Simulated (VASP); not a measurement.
# BaTaO3 (Pm-3m) in VASP: further runs

BaTaO3 is run at these levels: PBEsol; tasks: single point.

All numbers are computed with VASP 6.6.1; they aren't measurements. Logs are shortened: lines on timing, memory, paths and dates and some standing lists are left out, and cuts for length are marked.

## 1. The cell of the first run

It takes space group Pm-3m (No. 221, cubic). Conventional cell: a = 4.131 Å, b = 4.131 Å, c = 4.131 Å, α = 90.00°, β = 90.00°, γ = 90.00°. Within 3.8 Å of Ba (site symmetry m-3m) lie 12 O at 2.92 Å and 8 Ta at 3.58 Å. Within 2.7 Å of Ta (site symmetry m-3m) lie 6 O at 2.07 Å. O (site symmetry 4/mmm) has 2 Ta at 2.07 Å within 2.7 Å.

## 2. Single point, PBEsol

Contents of INCAR:

```
  PREC = Accurate
  ENCUT = 700
  EDIFF = 1E-6
  ISMEAR = 0
  SIGMA = 0.1
  LREAL = F
  LASPH = T
  NELM = 120
  ALGO = Normal
  ISIF = 2
  LWAVE = F
  LCHARG = T
  GGA = PS
  LELF = T
  LVHAR = T
  NBANDS = 28
  GGA_COMPAT = F
```

Contents of KPOINTS:

```
regular mesh
0
Gamma
  2 2 2
```

Contents of POSCAR:

```
BaTaO3
1.0
    4.1308460000      0.0000000000      0.0000000000
    0.0000000000      4.1308460000      0.0000000000
    0.0000000000      0.0000000000      4.1308460000
Ba Ta O
1 1 3
Direct
    0.0000000000      0.0000000000      0.0000000000
    0.5000000000      0.5000000000      0.5000000000
    0.0000000000      0.5000000000      0.5000000000
    0.5000000000      0.0000000000      0.5000000000
    0.5000000000      0.5000000000      0.0000000000
```

Potentials or basis: VASP PAW PBE potentials, release 64 (Ba_sv, Ta_sv_GW, O).

The run is started by

```bash
$ cat potpaw_PBE.64/Ba_sv/POTCAR potpaw_PBE.64/Ta_sv_GW/POTCAR potpaw_PBE.64/O/POTCAR > POTCAR
$ mpirun -np 1 vasp_std > vasp.out
```

OUTCAR:

```text
PREC = Accurate
   ENCUT = 700
   EDIFF = 1E-6
   ISMEAR = 0
   LREAL = F
   LASPH = T
   NELM = 120
   ISIF = 2
   GGA = PS

 ion  position               nearest neighbor table
   1  0.000  0.000  0.000-   3 2.92   4 2.92   5 2.92   3 2.92   4 2.92   3 2.92   5 2.92   3 2.92
                             4 2.92   5 2.92   4 2.92   5 2.92   2 3.58   2 3.58   2 3.58   2 3.58
   2  0.500  0.500  0.500-   3 2.07   4 2.07   5 2.07   5 2.07   4 2.07   3 2.07   1 3.58   1 3.58
                             1 3.58   1 3.58   1 3.58   1 3.58   1 3.58   1 3.58
   3  0.000  0.500  0.500-   2 2.07   2 2.07   1 2.92   1 2.92   1 2.92   1 2.92
   4  0.500  0.000  0.500-   2 2.07   2 2.07   1 2.92   1 2.92   1 2.92   1 2.92
   5  0.500  0.500  0.000-   2 2.07   2 2.07   1 2.92   1 2.92   1 2.92   1 2.92

  LATTYP: Found a simple cubic cell.
 ALAT       =     4.1308460000

  Lattice vectors:

 A1 = (   4.1308460000,   0.0000000000,   0.0000000000)
 A2 = (   0.0000000000,   4.1308460000,   0.0000000000)
 A3 = (   0.0000000000,   0.0000000000,   4.1308460000)

Analysis of symmetry for initial positions (statically):
=====================================================================
 Subroutine PRICEL returns:
 Original cell was already a primitive cell.

 Routine SETGRP: Setting up the symmetry group for a
 simple cubic supercell.

 Subroutine GETGRP returns: Found 48 space group operations
 (whereof 48 operations were pure point group operations)
 out of a pool of 48 trial point group operations.

The static configuration has the point symmetry O_h .

Analysis of symmetry for dynamics (positions and initial velocities):
=====================================================================
 Subroutine PRICEL returns:
 Original cell was already a primitive cell.

 Routine SETGRP: Setting up the symmetry group for a
 simple cubic supercell.

 Subroutine GETGRP returns: Found 48 space group operations
 (whereof 48 operations were pure point group operations)
 out of a pool of 48 trial point group operations.

The dynamic configuration has the point symmetry O_h .

 Subroutine INISYM returns: Found 48 space group operations
 (whereof 48 operations are pure point group operations),
 and found     1 'primitive' translations

----------------------------------------------------------------------------------------

                                     Primitive cell

  volume of cell :      70.4883

  direct lattice vectors                    reciprocal lattice vectors
     4.130846000  0.000000000  0.000000000     0.242081162  0.000000000  0.000000000
     0.000000000  4.130846000  0.000000000     0.000000000  0.242081162  0.000000000
     0.000000000  0.000000000  4.130846000     0.000000000  0.000000000  0.242081162

  length of vectors
     4.130846000  4.130846000  4.130846000     0.242081162  0.242081162  0.242081162

  position of ions in fractional coordinates (direct lattice)
     0.000000000  0.000000000  0.000000000
     0.500000000  0.500000000  0.500000000
     0.000000000  0.500000000  0.500000000
     0.500000000  0.000000000  0.500000000
     0.500000000  0.500000000  0.000000000

  ion indices of the primitive-cell ions
   primitive index   ion index
                 1           1
                 2           2
                 3           3
                 4           4
                 5           5

----------------------------------------------------------------------------------------

 KPOINTS: regular mesh

Automatic generation of k-mesh.
 Grid dimensions read from file:
 generate k-points for:    2    2    2

 Generating k-lattice:

  Cartesian coordinates                     Fractional coordinates (reciprocal lattice)
     0.121040581  0.000000000  0.000000000     0.500000000  0.000000000  0.000000000
     0.000000000  0.121040581  0.000000000     0.000000000  0.500000000  0.000000000
     0.000000000  0.000000000  0.121040581     0.000000000  0.000000000  0.500000000

  Length of vectors
     0.121040581  0.121040581  0.121040581

  Shift w.r.t. Gamma in fractional coordinates (k-lattice)
     0.000000000  0.000000000  0.000000000

 Subroutine IBZKPT returns following result:
 ===========================================

 Found      4 irreducible k-points:

 Following reciprocal coordinates:
            Coordinates               Weight
  0.000000  0.000000  0.000000      1.000000
  0.500000  0.000000  0.000000      3.000000
  0.500000  0.500000  0.000000      3.000000
  0.500000  0.500000  0.500000      1.000000
   k-points           NKPTS =      4   k-points in BZ     NKDIM =      4   number of bands    NBANDS=     28
   number of dos      NEDOS =    301   number of ions     NIONS =      5
   total plane-waves  NPLWV =  46656
   dimension x,y,z NGX =    36 NGY =   36 NGZ =   36
   dimension x,y,z NGXF=    72 NGYF=   72 NGZF=   72
   ions per type =               1   1   3
   NGX,Y,Z   is equivalent  to a cutoff of  14.49, 14.49, 14.49 a.u.
   NGXF,Y,Z  is equivalent  to a cutoff of  28.98, 28.98, 28.98 a.u.
 SYSTEM =  unknown system
   PREC   = accura    normal or accurate (medium, high low for compatibility)
   ISTART =      0    job   : 0-new  1-cont  2-samecut
   ICHARG =      2    charge: 1-file 2-atom 10-const
   ISPIN  =      1    spin polarized calculation?
   LNONCOLLINEAR =      F non collinear calculations
   LSORBIT =      F    spin-orbit coupling
   LASPH  =      T    aspherical Exc in radial PAW
   ENCUT  =  700.0 eV  51.45 Ry    7.17 a.u.   8.91  8.91  8.91*2*pi/ulx,y,z
   NELM   =    120;   NELMIN=  2; NELMDL= -5     # of ELM steps
   EDIFF  = 0.1E-05   stopping-criterion for ELM
   LREAL  =      F    real-space projection
   EDIFFG = 0.1E-04   stopping-criterion for IOM
   NSW    =      0    number of steps for IOM
   IBRION =     -1    ionic relax: 0-MD 1-quasi-New 2-CG
   NFREE  =      0    steps in history (QN), initial steepest desc. (CG)
   ISIF   =      2    stress and relaxation
   ISYM   =      2    0-nonsym 1-usesym 2-fastsym
   POTIM  = 0.5000    time-step for ionic-motion
   TEBEG  =    0.0;   TEEND  =   0.0 temperature during run
   PSTRESS=    0.0 pullay stress
   NELECT =      41.0000    total number of electrons
   NUPDOWN=      -1.0000    fix difference up-down
   EMIN   =  10.00;   EMAX   =-10.00  energy-range for DOS
[... 10 lines left out ...]
   LORBIT       =      0    0 simple, 1 ext, 2 COOP (PROOUT), +10 PAW based schemes
   GGA     = PS    functional components
   LHFCALC =     F    Hartree Fock is set to
   AEXX    =    0.0000 exact exchange contribution
   IVDW    =     0    specifies the selected vdW correction
   LEPSILON=     F    determine dielectric tensor
   LRPA    =     F    only Hartree local field effects (RPA)
 non-spin polarized calculation
 Gauss-broadening in eV      SIGMA  =   0.10
  energy-cutoff  :      700.00
  volume of cell :       70.49
 maximum number of plane-waves:      3016
 NGX is ok and might be reduce to    36
   NGX = 17   NGY = 17   NGZ = 17

 number of electron      40.9999985 magnetization

 Free energy of the ion-electron system (eV)
  ---------------------------------------------------
  ext. energy  EPLUGINS =         0.00000000
  ---------------------------------------------------
  free energy    TOTEN  =       -47.44207971 eV

  energy without entropy =      -47.42279611  energy(sigma->0) =      -47.43243791

 E-fermi :   6.3738     XC(G=0): -11.4536

 val. band max:        6.0534211812   @ k =   0.0000   0.0000   0.0000
 cond. band min:       6.4042583126   @ k =   0.5000   0.0000   0.0000
 fundamental gap:      0.3508371314
 Fermi energy:         6.3738018644

 k-point     1 :       0.0000    0.0000    0.0000
  band No.  band energies     occupation
      1     -62.8210      2.00000
      2     -29.2891      2.00000
      3     -29.2891      2.00000
      4     -29.2891      2.00000
      5     -21.2329      2.00000
      6     -13.2229      2.00000
      7     -12.6298      2.00000
      8     -12.6298      2.00000
      9      -6.4033      2.00000
     10      -6.4033      2.00000
     11      -6.4033      2.00000
     12       1.6070      2.00000
     13       1.6070      2.00000
     14       1.6070      2.00000
     15       2.5461      2.00000
     16       2.5461      2.00000
     17       2.5461      2.00000
     18       3.2863      2.00000
     19       3.2863      2.00000
     20       3.2863      2.00000
     21       6.0534      1.99999
     22       6.0534      1.99999
     23       6.0534      1.99999
     24       8.4390      0.00000
     25       8.4390      0.00000
     26       9.5326      0.00000
     27      10.4580      0.00000
     28      10.4580      0.00000

 k-point     2 :       0.5000    0.0000    0.0000
  band No.  band energies     occupation
      1     -62.8207      2.00000
      2     -29.3569      2.00000
      3     -29.2865      2.00000
      4     -29.2865      2.00000
      5     -21.1495      2.00000
      6     -13.3396      2.00000
      7     -12.6023      2.00000
      8     -11.9786      2.00000
      9      -6.3005      2.00000
     10      -6.3005      2.00000
     11      -6.1485      2.00000
     12      -0.9344      2.00000
     13       1.2162      2.00000
     14       1.2162      2.00000
     15       1.6284      2.00000
     16       1.6284      2.00000
     17       1.6707      2.00000
     18       1.8187      2.00000
     19       2.8747      2.00000
     20       2.8747      2.00000
     21       6.4043      0.66667
     22       8.7506      0.00000
     23       8.7506      0.00000
     24      10.3104      0.00000
     25      10.4467      0.00000
     26      10.6332      0.00000
     27      11.2960      0.00000
     28      11.6137      0.00000

 k-point     3 :       0.5000    0.5000    0.0000
  band No.  band energies     occupation
      1     -62.8203      2.00000
      2     -29.3530      2.00000
      3     -29.3530      2.00000
      4     -29.2841      2.00000
      5     -21.1022      2.00000
      6     -12.8854      2.00000
      7     -12.1401      2.00000
      8     -12.1401      2.00000
      9      -6.4755      2.00000
     10      -6.4755      2.00000
     11      -6.1364      2.00000
     12      -1.2522      2.00000
     13      -0.7576      2.00000
     14      -0.5092      2.00000
     15       0.8794      2.00000
     16       0.8794      2.00000
     17       2.1726      2.00000
     18       2.6473      2.00000
     19       2.6473      2.00000
     20       3.4829      2.00000
     21       8.7645      0.00000
     22       8.7645      0.00000
     23       9.6736      0.00000
     24      10.1544      0.00000
     25      11.5233      0.00000
     26      11.8906      0.00000
     27      13.2372      0.00000
     28      13.2372      0.00000

 k-point     4 :       0.5000    0.5000    0.5000
  band No.  band energies     occupation
      1     -62.8200      2.00000
      2     -29.3500      2.00000
      3     -29.3500      2.00000
      4     -29.3500      2.00000
      5     -21.0559      2.00000
      6     -12.0112      2.00000
      7     -12.0112      2.00000
      8     -12.0112      2.00000
      9      -7.0000      2.00000
     10      -7.0000      2.00000
     11      -7.0000      2.00000
     12      -1.4326      2.00000
     13      -0.7416      2.00000
     14      -0.7416      2.00000
     15       0.8916      2.00000
     16       0.8916      2.00000
     17       0.8916      2.00000
     18       3.5604      2.00000
     19       3.5604      2.00000
     20       3.5604      2.00000
     21       9.7949      0.00000
     22       9.7949      0.00000
     23       9.7949      0.00000
     24      10.0877      0.00000
     25      10.0877      0.00000
     26      10.0877      0.00000
     27      13.3311      0.00000
     28      13.3311      0.00000

------------------------ aborting loop because EDIFF is reached ----------------------------------------

  FORCE on cell =-STRESS in cart. coord.  units (eV):
  Direction    XX          YY          ZZ          XY          YZ          ZX
  --------------------------------------------------------------------------------------
  -------------------------------------------------------------------------------------
  Total       -3.0115124     -3.0115124     -3.0115124      0.0000000     -0.0000000      0.0000000
  in kB      -68.4507517    -68.4507517    -68.4507517      0.0000000     -0.0000000      0.0000000
  external PRESSURE =     -68.4507517 kB  Pullay stress =       0.0000000 kB

 VOLUME and BASIS-vectors are now :
 -----------------------------------------------------------------------------
  energy-cutoff  :      700.00
  volume of cell :       70.49
      direct lattice vectors                 reciprocal lattice vectors
     4.130846000  0.000000000  0.000000000     0.242081162  0.000000000  0.000000000
     0.000000000  4.130846000  0.000000000     0.000000000  0.242081162  0.000000000
     0.000000000  0.000000000  4.130846000     0.000000000  0.000000000  0.242081162

 POSITION                                       TOTAL-FORCE (eV/Angst)
 -----------------------------------------------------------------------------------
      0.00000      0.00000      0.00000         0.000000      0.000000      0.000000
      2.06542      2.06542      2.06542         0.000000      0.000000      0.000000
      0.00000      2.06542      2.06542         0.000000      0.000000      0.000000
      2.06542      0.00000      2.06542         0.000000      0.000000      0.000000
      2.06542      2.06542      0.00000         0.000000      0.000000      0.000000
 -----------------------------------------------------------------------------------
    total drift:                                0.000000      0.000000      0.000000

  FREE ENERGIE OF THE ION-ELECTRON SYSTEM (eV)
  ---------------------------------------------------
  free  energy   TOTEN  =       -47.4420797060 eV

  energy  without entropy=      -47.4227961115  energy(sigma->0) =      -47.43243791
```

It took 38 s on 1 thread of Intel Xeon Platinum 8259CL at 2.50GHz (Skylake/Cascade Lake), shared host; peak memory 0.22 GiB.

Results:

```yaml
Free_energy: -47.4421 eV
Pressure: -6.8 GPa
Band_gap_on_the_k_mesh: zero (an odd number of electrons rules out a gap without spin polarisation)
```

Caveat: the k points lie up to 0.76 Å⁻¹ apart, too coarse for converged energies and pressures of a metal; the PAW data sets were made with another functional, which shifts forces and pressure a little; spin-orbit coupling is left out, which moves the levels of the heavy elements; an odd number of electrons without spin polarisation forces a metal; a magnetic or distorted state may lie lower.

## 3. Single point, PBEsol

Contents of INCAR:

```
SYSTEM = BaTaO3
PREC = Accurate
ENCUT = 700
EDIFF = 1E-6
ISMEAR = 0
SIGMA = 0.1
LREAL = .False.
LASPH = .True.
NELM = 120
ALGO = Normal
ISIF = 2
LWAVE = .False.
LCHARG = .False.
GGA = PS
NBANDS = 28
GGA_COMPAT = .False.
```

Contents of KPOINTS:

```
Automatic mesh
0
Gamma
  4 4 4
  0 0 0
```

POSCAR is that of step 2.

Potentials or basis: VASP PAW PBE potentials, release 64 (Ba_sv, Ta_sv_GW, O).

The run is started by

```bash
$ cat potpaw_PBE.64/Ba_sv/POTCAR potpaw_PBE.64/Ta_sv_GW/POTCAR potpaw_PBE.64/O/POTCAR > POTCAR
$ mpirun -np 1 vasp_std > vasp.out
```

It took 24 s on 1 thread of Intel Xeon Platinum 8559C (Emerald Rapids), shared host; peak memory 0.23 GiB.

It converged, with:

```yaml
Free_energy: -47.4254 eV
Pressure: -6.1 GPa
Band_gap_on_the_k_mesh: zero (an odd number of electrons rules out a gap without spin polarisation)
```

Levels at points of the mesh, in eV from the Fermi level:
| k point | band 16 | band 17 | band 18 | band 19 | band 20 | band 21 | band 22 | band 23 | band 24 | band 25 |
| --- | --- | --- | --- | --- | --- | --- | --- | --- | --- | --- |
| (0.00, 0.00, 0.00) | -5.08 | -5.08 | -4.35 | -4.35 | -4.35 | -1.42 | -1.42 | -1.42 | 0.82 | 0.82 |
| (0.50, 0.00, 0.00) | -5.97 | -5.95 | -5.81 | -4.76 | -4.76 | -1.04 | 1.28 | 1.28 | 2.68 | 3.01 |
| (0.50, 0.50, 0.00) | -6.72 | -5.45 | -4.98 | -4.98 | -4.15 | 1.28 | 1.28 | 2.20 | 2.59 | 3.91 |
| (0.50, 0.50, 0.50) | -6.70 | -6.70 | -4.07 | -4.07 | -4.07 | 2.18 | 2.18 | 2.18 | 2.63 | 2.63 |

Caveat: the k points lie up to 0.38 Å⁻¹ apart, too coarse for converged energies and pressures of a metal; the PAW data sets were made with another functional, which shifts forces and pressure a little; spin-orbit coupling is left out, which moves the levels of the heavy elements; an odd number of electrons without spin polarisation forces a metal; a magnetic or distorted state may lie lower.

## 4. Single point, PBEsol

Contents of INCAR:

```
SYSTEM = BaTaO3
PREC = Accurate ; ENCUT = 700
EDIFF = 1E-6 ; ISMEAR = 0
SIGMA = 0.1 ; LREAL = .FALSE.
LASPH = .TRUE. ; NELM = 120
ALGO = Normal ; ISIF = 2
LWAVE = .FALSE. ; LCHARG = .FALSE.
GGA = PS ; NBANDS = 28
GGA_COMPAT = .FALSE.
```

Contents of KPOINTS:

```
regular mesh
0
G
  3 3 3
  0 0 0
```

POSCAR is that of step 3.

The run is started by

```bash
$ cat potpaw_PBE.64/Ba_sv/POTCAR potpaw_PBE.64/Ta_sv_GW/POTCAR potpaw_PBE.64/O/POTCAR > POTCAR
$ mpirun -np 1 vasp_std > vasp.out
```

It took 15 s on 1 thread of AMD EPYC 9R45 (Zen 5), shared host; peak memory 0.19 GiB.

The run converged. Its results:

| Property | Result |
| --- | --- |
| Free energy | -47.4868 eV |
| Pressure | -6.3 GPa |
| Band gap on the k mesh | zero (an odd number of electrons rules out a gap without spin polarisation) |

Levels at points of the mesh, in eV from the Fermi level:
```tsv
k point	band 18	band 19	band 20	band 21	band 22	band 23
(0.00, 0.00, 0.00)	-4.88	-4.88	-4.88	-1.95	-1.95	-1.95
```

Caveat: the k points lie up to 0.51 Å⁻¹ apart, too coarse for converged energies and pressures of a metal; the PAW data sets were made with another functional, which shifts forces and pressure a little; spin-orbit coupling is left out, which moves the levels of the heavy elements; an odd number of electrons without spin polarisation forces a metal; a magnetic or distorted state may lie lower.

## 5. Single point, PBEsol

Contents of INCAR:

```
  PREC = Accurate
  ENCUT = 700
  EDIFF = 1E-6
  ISMEAR = 0
  SIGMA = 0.1
  LREAL = False
  LASPH = True
  NELM = 120
  ALGO = Normal
  ISIF = 2
  LWAVE = False
  LCHARG = False
  GGA = PS
  NBANDS = 28
  GGA_COMPAT = False
```

Contents of KPOINTS:

```
Automatic mesh
0
Gamma
  5 5 5
```

POSCAR is that of step 4.

The run is started by

```bash
$ cat potpaw_PBE.64/Ba_sv/POTCAR potpaw_PBE.64/Ta_sv_GW/POTCAR potpaw_PBE.64/O/POTCAR > POTCAR
$ mpirun -np 1 vasp_std > vasp.out
```

Run time: 39 s. Hardware: 1 thread of Intel Xeon Platinum 8259CL at 2.50GHz (Skylake/Cascade Lake), shared host; peak memory 0.23 GiB.

Results (log left out):

```
Free energy            : -47.5180 eV
Pressure               : -6.5 GPa
Band gap on the k mesh : zero (an odd number of electrons rules out a gap without spin polarisation)
```

Levels at points of the mesh, in eV from the Fermi level:
```
           k point  band 18  band 19  band 20  band 21  band 22  band 23
(0.00, 0.00, 0.00)    -4.12    -4.12    -4.12    -1.18    -1.18    -1.18
```

Caveat: the cell stands under tension; the PAW data sets were made with another functional, which shifts forces and pressure a little; spin-orbit coupling is left out, which moves the levels of the heavy elements; an odd number of electrons without spin polarisation forces a metal; a magnetic or distorted state may lie lower.

## 6. Overview

| k mesh | gap on the mesh (eV) | pressure (GPa) |
| --- | --- | --- |
| 2 × 2 × 2 | none | -6.8 |
| 4 × 4 × 4 | none | -6.1 |
| 3 × 3 × 3 | none | -6.3 |
| 5 × 5 × 5 | none | -6.5 |

Alike in all rows: task single point; level PBEsol; potentials or basis VASP PAW PBE potentials, release 64 (Ba_sv, Ta_sv_GW, O); no spin polarisation; cell as given; cutoff (eV) 700; smearing gaussian 0.1 eV.

Caveats: some runs use coarse meshes; the PAW data sets were made with another functional, which shifts forces and pressure a little; spin-orbit coupling is left out, which moves the levels of the heavy elements; an odd number of electrons without spin polarisation forces a metal; a magnetic or distorted state may lie lower; the cell stands under tension (at least some runs).

Absolute energies hang on the potentials; compare differences alone.

The gap in the log of VASP goes by the Fermi energy; the results here count the filled bands.